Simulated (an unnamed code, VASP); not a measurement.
# ZnGa2Se4: VASP beside the unnamed code

One calculation is typed for both programs; each brings its own data sets. How far apart do they land? The two relaxations start from unlike cells of this crystal (the structure described is the unnamed code's start), so only their ends are compared.

Program: the unnamed code. Level of theory: plane waves, with VASP 6.6.1 beside it; PBE with D3(BJ). Results are calculated unless marked as measured.

## (1) The structure

Symmetry: I-4, No. 82, tetragonal system. The conventional cell has a = 5.561 Å, b = 5.561 Å, c = 10.953 Å, α = 90.00°, β = 90.00°, γ = 90.00°. Nearest to Zn lie 4 Se at 2.47 Å. Ga has 4 Se at 2.42 Å nearest. Nearest to Ga lie 4 Se at 2.42 Å. Nearest to Se lie 2 Ga at 2.42 Å and 1 Zn at 2.47 Å. Farther neighbours and most contacts between anions are not listed.

## (2) VASP: relaxation of cell and atoms, PBE with D3(BJ)

The relaxed volume is the usual yardstick between codes: in a stiff, nearly cubic crystal its relative difference is about their pressure difference at one cell divided by the bulk modulus.

Lines of VASP's logs that name or quote its potential files are left out.

The input, INCAR:

```
SYSTEM = ZnGa2Se4
PREC = Accurate
ENCUT = 500
EDIFF = 1E-07
NELM = 120
ISMEAR = 0
SIGMA = 0.02
LREAL = .FALSE.
ALGO = Normal
GGA = PE
IVDW = 12
NBANDS = 38
LORBIT = 11
LWAVE = .FALSE.
LCHARG = .FALSE.
ISIF = 3
IBRION = 2
NSW = 80
EDIFFG = -0.005
LASPH = .TRUE.
GGA_COMPAT = .FALSE.
NELMIN = 4
EFERMI = MIDGAP
KPAR = 2
```

The input, POSCAR:

```
ZnGa2Se4
1.0
   -2.7630798931      2.7630801535      5.4487033864
    2.7630798931     -2.7630801535      5.4487033864
    2.7630801535      2.7630798931     -5.4487033864
Zn Ga Se
1 2 4
Direct
    0.5000000000      0.5000000000      0.0000000000
    0.2499999544      0.7499999544      0.5000000000
    0.0000000000      0.0000000000      0.0000000000
    0.6352637291      0.1297239635      0.0350607386
    0.8702760365      0.9053367750      0.5055397656
    0.0946632250      0.6002029906      0.9649392614
    0.3997968296      0.3647362709      0.4944600546
```

The input, KPOINTS:

```
Automatic mesh
0
Gamma
6 6 6
0 0 0
```

The projector-augmented-wave data sets are Zn, Ga_d and Se (PBE family, release 64).

Command:

```bash
mpirun -np 2 vasp_std
```

Numbers of over 12 decimals in the logs are rounded to 6 here.

Log:

```text
[banner, memory and clock lines left out]
running    2 mpi-ranks, on    1 nodes
 distrk:  each k-point on    1 cores,    2 groups
 distr:  one band on    1 cores,    1 groups

 POSCAR found type information on POSCAR ZnGaSe
 POSCAR found :  3 types and       7 ions
 LDA part: xc-table for (Slater+PW92), standard interpolation
 POSCAR, INCAR and KPOINTS ok, starting setup
 FFT: planning ... GRIDC
 FFT: planning ... GRID_SOFT
 FFT: planning ... GRID
 WAVECAR not read
 entering main loop
       N       E                     dE             d eps       ncg     rms          rms(c)
DAV:   1     0.541940520742E+03    0.54194E+03   -0.27462E+04  2868   0.202E+03
DAV:   2     0.573348986685E+02   -0.48461E+03   -0.46735E+03  2994   0.528E+02
DAV:   3    -0.218045359005E+02   -0.79139E+02   -0.76476E+02  3220   0.164E+02
DAV:   4    -0.260495905227E+02   -0.42451E+01   -0.42182E+01  3452   0.397E+01
DAV:   5    -0.261364721857E+02   -0.86882E-01   -0.86794E-01  3152   0.547E+00    0.778E+00
DAV:   6    -0.253937067900E+02    0.74277E+00   -0.15803E+00  3944   0.333E+01    0.556E+00
DAV:   7    -0.253769646303E+02    0.16742E-01   -0.12426E+00  3394   0.618E+00    0.192E+00
DAV:   8    -0.253753693622E+02    0.15953E-02   -0.99747E-02  3288   0.388E+00    0.840E-01
DAV:   9    -0.253773604974E+02   -0.19911E-02   -0.15138E-02  3642   0.144E+00    0.193E-01
DAV:  10    -0.253775540475E+02   -0.19355E-03   -0.17049E-03  3502   0.439E-01    0.839E-02
DAV:  11    -0.253778275040E+02   -0.27346E-03   -0.47856E-04  3484   0.277E-01    0.282E-02
DAV:  12    -0.253778570148E+02   -0.29511E-04   -0.11540E-04  3290   0.197E-01    0.154E-02
DAV:  13    -0.253778614893E+02   -0.44744E-05   -0.23397E-05  3264   0.520E-02    0.685E-03
DAV:  14    -0.253778635041E+02   -0.20148E-05   -0.59367E-06  3310   0.395E-02    0.281E-03
DAV:  15    -0.253778638365E+02   -0.33245E-06   -0.91093E-07  3502   0.127E-02    0.763E-04
DAV:  16    -0.253778638729E+02   -0.36329E-07   -0.20595E-07  2224   0.632E-03
   1 F= -.27574347E+02 E0= -.27574347E+02  d E =-.275743E+02
[...]
2 F= -.27574362E+02 E0= -.27574362E+02  d E =-.151764E-04
[...]
3 F= -.27574362E+02 E0= -.27574362E+02  d E =-.157241E-04
 curvature:  -0.54 expect dE=-0.106E-04 dE for cont linesearch -0.392E-09
 trial: gam= 0.76965 g(F)=  0.599E-05 g(S)=  0.136E-04 ort =-0.136E-06 (trialstep = 0.757E+00)
 search vector abs. value=  0.346E-04
 bond charge predicted
       N       E                     dE             d eps       ncg     rms          rms(c)
DAV:   1    -0.253765695685E+02   -0.63543E-04   -0.10061E-03  2796   0.169E-01    0.322E-02
DAV:   2    -0.253765624785E+02    0.70900E-05   -0.60749E-05  3500   0.711E-02    0.185E-02
DAV:   3    -0.253765559313E+02    0.65472E-05   -0.48507E-06  3704   0.275E-02    0.579E-03
DAV:   4    -0.253765555598E+02    0.37149E-06   -0.26471E-06  3186   0.125E-02    0.107E-03
DAV:   5    -0.253765555872E+02   -0.27411E-07   -0.46714E-07  2912   0.945E-03
   4 F= -.27574374E+02 E0= -.27574374E+02  d E =-.113078E-04
 trial-energy change:   -0.000011  1 .order   -0.000012   -0.000015   -0.000009
 step:   2.0502(harm=  2.0502)  dis= 0.00088  next Energy=   -27.574382 (dE=-0.200E-04)
 reached required accuracy - stopping structural energy minimisation
```

OUTCAR, selected parts (step 2):

```text
ion  position               nearest neighbor table
   1  0.500  0.500  0.000-   6 2.47   5 2.47   4 2.47   7 2.47
   2  0.250  0.750  0.500-   7 2.44   5 2.44   4 2.44   6 2.44
   3  0.000  0.000  0.000-   7 2.43   6 2.43   5 2.43   4 2.43
   4  0.635  0.130  0.035-   3 2.43   2 2.44   1 2.47
   5  0.870  0.905  0.506-   3 2.43   2 2.44   1 2.47
   6  0.095  0.600  0.965-   3 2.43   2 2.44   1 2.47
   7  0.400  0.365  0.494-   3 2.43   2 2.44   1 2.47

  LATTYP: Found a body centered tetragonal cell.
 ALAT       =     5.5261600466
 C/A-ratio  =     1.9719672758

 Subroutine GETGRP returns: Found  4 space group operations
 (whereof  4 operations were pure point group operations)

The static configuration has the point symmetry S_4 .

 Found     36 irreducible k-points:

   k-points           NKPTS =     36   k-points in BZ     NKDIM =     36   number of bands    NBANDS=     38

   dimension x,y,z NGX =    50 NGY =   50 NGZ =   50
   dimension x,y,z NGXF=   100 NGYF=  100 NGZF=  100

   ENCUT  =  500.0 eV  36.75 Ry    6.06 a.u.  12.22 12.22 12.22*2*pi/ulx,y,z

   NELECT =      62.0000    total number of electrons

 k-points in reciprocal lattice and weights: Automatic mesh
   0.00000000  0.00000000  0.00000000       0.005
   0.16666667  0.00000000  0.00000000       0.037
   0.33333333  0.00000000 -0.00000000       0.037
   0.50000000  0.00000000  0.00000000       0.019
   0.16666667  0.16666667 -0.00000000       0.037
   0.33333333  0.16666667 -0.00000000       0.037
  -0.33333333 -0.16666667  0.50000000       0.037
   0.50000000  0.16666667 -0.00000000       0.037
   0.50000000 -0.16666667 -0.33333333       0.037
[...]
-0.33333333 -0.33333333  0.33333333       0.009
   0.50000000  0.50000000  0.50000000       0.005

 Edisp (eV)   -2.19786

 average (electrostatic) potential at core
       1 -36.2206       2 -67.5998       3 -67.5872       4 -55.1485       5 -55.1485
       6 -55.1485       7 -55.1485

 E-fermi :   3.2367

 k-point     1 :       0.0000    0.0000    0.0000
  band No.  band energies     occupation
    ...
     27       0.4458      2.00000
     28       0.4458      2.00000
     29       2.3894      2.00000
     30       2.4907      2.00000
     31       2.4907      2.00000
     32       3.9826      0.00000
     33       5.1069      0.00000
     34       5.2791      0.00000
     35       7.4694      0.00000
     36       7.4694      0.00000
    ...

 k-point     2 :       0.1667    0.0000    0.0000
  band No.  band energies     occupation
    ...
     27       0.4455      2.00000
     28       0.5976      2.00000
     29       1.5846      2.00000
     30       2.2375      2.00000
     31       2.3536      2.00000
     32       4.7486      0.00000
     33       5.4394      0.00000
     34       5.7126      0.00000
     35       6.6640      0.00000
     36       7.1897      0.00000
    ...

 k-point     3 :       0.3333    0.0000   -0.0000
  band No.  band energies     occupation
    ...
     27       0.4647      2.00000
     28       0.7826      2.00000
     29       1.0670      2.00000
     30       1.6786      2.00000
     31       2.1336      2.00000
     32       5.4158      0.00000
     33       5.8044      0.00000
     34       6.5303      0.00000
     35       6.7628      0.00000
     36       6.9289      0.00000
    ...

 Edisp (eV)   -2.19782

  Total      -0.00025    -0.00025     0.02175     0.00000     0.00000     0.00000
  in kB      -0.00238    -0.00238     0.20954     0.00001     0.00000     0.00000
  external pressure =        0.07 kB  Pullay stress =        0.00 kB

  energy-cutoff  :      500.00
  volume of cell :      166.30
      direct lattice vectors                 reciprocal lattice vectors
    -2.761967287  2.761967606  5.450047166     0.000000010  0.181030374  0.091742325
     2.761967287 -2.761967606  5.450047166     0.181030374 -0.000000010  0.091742325
     2.761967606  2.761967287 -5.450047166     0.181030384  0.181030364  0.000000000

 POSITION                                       TOTAL-FORCE (eV/Angst)
 -----------------------------------------------------------------------------------
      0.00000      0.00000      5.45005         0.000000      0.000000     -0.000000
      2.76197     -0.00000      2.72502         0.000000     -0.000000     -0.000000
      0.00000      0.00000      0.00000         0.000000      0.000000     -0.000000
     -1.29887      1.49315      3.97823         0.002948      0.002164     -0.000083
      1.49315      1.29887      6.92186         0.002164     -0.002948      0.000083
      4.06084      1.26882     -1.47182        -0.002948     -0.002164     -0.000083
      1.26882      1.46309      1.47182        -0.002164      0.002948      0.000083
 -----------------------------------------------------------------------------------
    total drift:                               -0.000055      0.000319      0.000214

  FREE ENERGIE OF THE ION-ELECTRON SYSTEM (eV)
  ---------------------------------------------------
  free  energy   TOTEN  =       -27.5743736498 eV

  energy  without entropy=      -27.5743736498  energy(sigma->0) =      -27.57437365

 reached required accuracy - stopping structural energy minimisation

 total charge
# of ion       s       p       d       tot
------------------------------------------
    1        0.535   0.445   9.780  10.760
    2        0.854   0.731  10.021  11.605
    3        0.854   0.737  10.022  11.613
    4        1.465   2.368   0.030   3.863
    5        1.465   2.368   0.030   3.863
    6        1.465   2.368   0.030   3.863
    7        1.465   2.368   0.030   3.863
--------------------------------------------------
tot          8.102  11.384  29.944  49.430

[... 3 further parts left out ...]
```

## (3) the unnamed code: relaxation of cell and atoms, PBE with D3(BJ)

The unnamed code runs on its default PAW (the set named soft_2) files.

Its own start cell and the same functional, mesh and smearing now go to the unnamed code, which takes its cutoff from its data sets.

The input, input.yaml:

```yaml
crystal:
  lattice:
    - [-2.7807387605, 2.7807387605, 5.4766106564]
    - [2.7807387605, -2.7807387605, 5.4766106564]
    - [2.7807387605, 2.7807387605, -5.4766106564]
  atoms:
    - { symbol: Zn, position: [0.5, 0.5, 0.0] }
    - { symbol: Ga, position: [0.25, 0.75, 0.5] }
    - { symbol: Ga, position: [0.0, 0.0, 0.0] }
    - { symbol: Se, position: [0.63212462, 0.12505718, 0.02155171] }
    - { symbol: Se, position: [0.87494282, 0.89649453, 0.50706744] }
    - { symbol: Se, position: [0.10350547, 0.61057291, 0.97844829] }
    - { symbol: Se, position: [0.38942709, 0.36787538, 0.49293256] }
kpoints:
  mp_grid: { grid: [6, 6, 6] }
hamiltonian:
  xc: pbe
  dispersion: d3bj
scf:
  occupations: { method: gaussian, width: 0.02 }
output:
  forces: true
  stress: true
  eigenvalues: true
  write_density: true
  write_potential: true
  elf: true
  volumetric_format: npy
relax:
  adjacent_minimum: "off"
  f_tol: 0.005
  max_steps: 60
  cell: { stress_tol: 0.03 }
```

Command:

```bash
dft run input.yaml --threads 4 --pin off --max-ram 16384MiB --backend cpu --events-out ev --progress --plain --runs-dir out
```

Log:

```text
Engine: dft, x86_64-unknown-linux-gnu
Pseudopotentials: kind: paw
Pseudopotential: Zn, paw, valence charge 12, recommended cutoff 420 eV (normal), Zn.paw
Pseudopotential: Ga, paw, valence charge 13, recommended cutoff 420 eV (normal), Ga.paw
Pseudopotential: Se, paw, valence charge 16, recommended cutoff 420 eV (normal), Se.paw
Functional definition: PBE
  parameter kappa = 0.804
  parameter beta = 0.066725
  exchange = pbe_x(kappa = kappa, mu = beta*pi^2/3)
  correlation = pbe_c(beta = beta)
Crystal: 7 atoms, lattice volume = 169.392 Å³
Basis set: ecut = 420 eV, 3339 PW (Γ), exchange–correlation on 96×96×96 points (8 copies of the dense FFT grid, shifted against one another)
Bands: 62, of which v1, the nominal top of the filled ones, is band 51 counted from 1 (50 counted from 0)
Symmetry: 4 space group operations
Space group: I-4 (ITA 82), of the structure as read, at distance tolerance 5.5e-5 Å
k-points: 36 of 216 (time reversal used)
Non-local potential: Zn, projectors of the file, l = 0: 2, l = 1: 2, l = 2: 3, l = 3: 1
Non-local potential: Ga, projectors of the file, l = 0: 2, l = 1: 2, l = 2: 3, l = 3: 1
Non-local potential: Se, projectors of the file, l = 0: 2, l = 1: 2, l = 2: 3, l = 3: 1
PAW form: soft (Blöchl's): semilocal exchange-correlation on the pseudo side does not see the compensation charge
PAW one-centre angular grid: Zn, 590 points (default); XC on 64 Gauss nodes
PAW one-centre angular grid: Ga, 590 points (default); XC on 64 Gauss nodes
PAW one-centre angular grid: Se, 590 points (default); XC on 64 Gauss nodes
Initial density: superposition of atomic densities (neutral atoms: chi_scale 0, normalization atom), corrected by the library's trained network
Initial wavefunctions: pseudopotential atomic-orbital guess
Functional: x = pbe(κ = 0.804, μ = 0.219515), c = pbe(β = 0.066725)
SCF iter   1: F=—  HF=-32768.031614 eV  |F-HF|=—  |Δ(HF+E_count)|=         —  Δρ=7.13e-4  dr2=6.61e-4  ethr=1.77e-3  ⟨swp⟩=6.0  Hψ=8359  notcnv=0  defer=2
preconditioner: auto → Resta (q_TF=auto, 2.507 Å⁻¹)  ε∞=3.8  [insulator: Δε(μ)=1.535 eV  Ē_g=13.475 eV  σ=0.020 eV  W_gap=1.00  n_scr=36 (ndim 8)  ℏωp=22.5 eV  f_vac=0.092  D(μ)=0.00/eV (n_scr^D=0)  ε∞_Penn≈3.8]
SCF iter   2: F=—  HF=-32768.030061 eV  |F-HF|=—  |Δ(HF+E_count)|=   1.55e-3  Δρ=5.96e-4  dr2=3.23e-4  ethr=6.48e-7  ⟨swp⟩=2.0  Hψ=3734  notcnv=0  defer=79
SCF iter   3: F=—  HF=-32768.030030 eV  |F-HF|=—  |Δ(HF+E_count)|=   3.05e-5  Δρ=3.13e-4  dr2=1.02e-4  ethr=3.17e-7  ⟨swp⟩=2.0  Hψ=2482  notcnv=0  defer=79
SCF iter   4: F=—  HF=-32768.030176 eV  |F-HF|=—  |Δ(HF+E_count)|=   1.45e-4  Δρ=1.26e-4  dr2=1.68e-5  ethr=9.96e-8  ⟨swp⟩=2.0  Hψ=3181  notcnv=0  defer=79
SCF iter   5: F=—  HF=-32768.030128 eV  |F-HF|=—  |Δ(HF+E_count)|=   4.72e-5  Δρ=4.49e-5  dr2=2.78e-6  ethr=1.65e-8  ⟨swp⟩=2.0  Hψ=3178  notcnv=0  defer=79
SCF iter   6: F=—  HF=-32768.030129 eV  |F-HF|=—  |Δ(HF+E_count)|=   9.74e-7  Δρ=3.67e-5  dr2=1.25e-6  ethr=2.72e-9  ⟨swp⟩=2.0  Hψ=3181  notcnv=0  defer=79
SCF iter   7: F=—  HF=-32768.030129 eV  |F-HF|=—  |Δ(HF+E_count)|=   5.15e-7  Δρ=1.03e-5  dr2=1.19e-7  ethr=1.22e-9  ⟨swp⟩=2.0  Hψ=3068  notcnv=0  defer=79
SCF iter   8: F=-32768.030129 eV  HF=-32768.030129 eV  |F-HF|=4.94e-9  |Δ(HF+E_count)|=   9.05e-9  Δρ=2.51e-6  dr2=7.93e-9  ethr=9.80e-11  ⟨swp⟩=12.9  Hψ=15955  notcnv=0
SCF 1 converged in 8 iterations: F = -32768.030129 eV  dr2 = 7.93e-9
  greatest PAW one-centre occupation: 1.000 electrons in one spin orbital (limit 2), on the Se atom at site 6 (counted from 0), in its partial waves of l = 2
relax step   1: F+E_penalty+E_count = -32768.03012891 eV  Δ(F+E_penalty+E_count) = +0.000e0 eV  max|allowed force component| = 1.990e-1 eV/Å  Δτ_max = 0.0000 Å  P = +0.037 GPa  Ω = 169.392 Å³  (8 SCF iters, dr2 threshold 1.00e-7 eV, accepted)
[...]
relax step   4: F+E_penalty+E_count = -32768.06168808 eV  Δ(F+E_penalty+E_count) = -3.344e-4 eV  max|allowed force component| = 5.078e-4 eV/Å  Δτ_max = 0.0026 Å  P = -0.013 GPa  Ω = 165.961 Å³  energy of the carried Pulay correction = +7.390e-4 eV  (6 SCF iters, dr2 threshold 5.83e-8 eV, accepted)
[...]
relax step   5: F+E_penalty+E_count = -32768.06095781 eV  Δ(F+E_penalty+E_count) = +7.303e-4 eV  max|allowed force component| = 4.993e-4 eV/Å  Δτ_max = 0.0000 Å  P = -0.013 GPa  Ω = 165.961 Å³  stress off target by 2.37e-2 GPa  SCF on the basis re-selected at this cell (its energy is not comparable with the rows above)  (7 SCF iters)
basis re-selected at this cell: Δ(F+E_penalty+E_count) = +7.303e-4 eV, ΔP = -0.000 GPa vs the last step (what re-selecting the basis moved, of the pressure what is left beyond the Pulay correction that the steps carried, after the strain that the cell walked since its last selection, with what the two solves' SCF thresholds leave and, on support functions, any second-order correction that the steps lacked; it is no measure of the basis error at this ecutwfc). The dense FFT grid was sized anew with the basis: this SCF ran on 45×45×45 points, the steps before it on 48×48×48, so part of this shift can come from that change (see relax.cell in the input reference). [rest of the remark cut]
SCF converged after 7 iterations
Free energy (F): -32768.060958 eV
Harris-Foulkes:  -32768.060958 eV  (|F-HF|=3.64e-11)
Internal energy: -32768.060958 eV  (E = F + TS)
E sigma→0 (E₀):  -32768.060958 eV
Fermi energy:    7.697568 eV
--- Per-component energies (eV) ---
  E_band       = -1686.327148
  E_kinetic    = 836.510166
  E_local      = -16007.180283  (includes V_loc(G=0)·N_el)
  E_nonlocal   = -916.970386
  E_hartree    = 7654.757384
  E_xc         = -691.627910
  E_vxc        = -559.939608  (∫ρ·V_xc dr)
  E_paw        = -13453.550119  (= ΣΔE_a)
  E_vpaw       = -348.258746  (= ΣTr[D̂ρ^β])
  E_aug_tail   = -0.002872  (compensation charges beyond the density's cutoff)
  E_ewald      = -10187.793711
  E_disp       = -2.203226  (pairwise vdW)
  E_smearing   = -0.000000  (= −TS)
  E_closure    = -0.000000  (closes the sum)
  Σ components = -32768.060958   (vs F -32768.060958, Δ=0.00e0)
--- Forces (eV/Å), atoms counted from 1 ---
  atom   1  Zn     0.00000000     0.00000000     0.00000000
  atom   2  Ga    -0.00000000    -0.00000000     0.00000000
  atom   3  Ga     0.00000000     0.00000000     0.00000000
  atom   4  Se    -0.00049933    -0.00043291    -0.00011680
  atom   5  Se    -0.00043291     0.00049933     0.00011680
  atom   6  Se     0.00049933     0.00043291    -0.00011680
  atom   7  Se     0.00043291    -0.00049933     0.00011680
  max |Σ_I F_I| component: 1.60e-17 eV/Å
--- Stress (GPa, compression-positive) ---
       -0.023660       0.000000      -0.000000
       -0.000000      -0.023660      -0.000000
       -0.000000      -0.000000       0.009270
  P = ⅓ Tr σ = -0.0127 GPa (-0.127 kbar)
--- Band table (eV; the first three rows and the last of 36) ---
  k-point 0: bands = [... 47 lower, 4.8925, 6.8430, 6.9434, 6.9434, 8.4516, 9.5653, 9.7344, 11.9293, ... 7 higher]
  k-point 1: bands = [... 47 lower, 5.1877, 5.7222, 6.5023, 6.8852, 9.4247, 9.7377, 10.7669, 11.3584, ... 7 higher]
  k-point 2: bands = [... 47 lower, 5.5094, 5.6592, 6.1720, 6.6957, 9.6590, 9.7868, 10.5832, 11.7387, ... 7 higher]
  k-point 35: bands = [... 47 lower, 5.4739, 5.4739, 5.9722, 5.9722, 9.1994, 9.2365, 9.6615, 9.6615, ... 7 higher]
--- Relaxed structure (4 steps of the walk, 4 accepted, 1 SCFs on fresh bases) ---
  F+E_penalty+E_count = -32768.06095781 eV   max|allowed force component| = 4.993e-4 eV/Å   (the final SCF, on the basis selected at the relaxed cell)
  cell:  # Å, volume = 165.9610 Å³
    - [-2.760092, 2.760092, 5.446268]
    - [2.760092, -2.760092, 5.446268]
    - [2.760092, 2.760092, -5.446268]
  atoms:
    - { symbol: Zn, position: [0.5, 0.5, 0] }
    - { symbol: Ga, position: [0.250000, 0.75, 0.5] }
    - { symbol: Ga, position: [1.0043189906020288e-19, 1.0043189906020205e-19, 1.7823870616360664e-19] }
    - { symbol: Se, position: [0.635232, 0.129960, 0.035098] }
    - { symbol: Se, position: [0.870040, 0.905139, 0.505272] }
    - { symbol: Se, position: [0.094861, 0.600133, 0.964902] }
    - { symbol: Se, position: [0.399867, 0.364768, 0.494728] }
```

Wall time 35 s (4 threads of Intel Xeon Platinum 8375C at 2.90GHz (Ice Lake), shared host); peak memory 0.83 GiB.

## (4) Differences

Known differences besides the potentials themselves: the data sets hold 102 valence electrons in the unnamed code (on its default PAW (the set named soft_2) files) and 62 in VASP; the cutoff is 420 eV in the unnamed code and 500 eV in VASP; the unnamed code adds a Pulay correction to the stress that steers its cell, VASP none. Total energies have different zeros and are not compared.

Both answers:

```tsv
quantity	unnamed code	VASP	difference
volume (Å³)	165.96	166.30	-0.21 %
edge a after relaxation, in the typed setting (Å)	6.701	6.705	-0.07 %
```

## (5) Summary of results

| Quantity | Value |
| --- | --- |
| difference in volume (relaxation of cell and atoms, PBE with D3(BJ)) | -0.21 % |

In words: The difference in volume is -0.21 % (relaxation of cell and atoms, PBE with D3(BJ)), within the 1.2 % picked in this series as the mark of a large difference, as far as the stopping tolerances let one tell. The data sets hold unlike numbers of valence electrons (102 in the unnamed code and 62 in VASP), so part of the differences may come from the potentials. 1 further pair of this series is not shown here. Such differences can come from data sets, numerical settings and the points named under the comparisons, not from the functional's error against experiment.

[Lines on the potential files, build, host, timing and source positions are cut from VASP's logs without a mark.]

[Logs are printed without paths, hosts, clocks, repeated set-up lines and the standing remarks that a program may print on its own settings, such as how far it seeks lower states.]

[Hosts, paths, dates, database ids (printed as entryN), source tags and the programs' standing remarks are cut or masked in the printed files.]

[VASP runs that did not converge can be left out without a line of their own.]
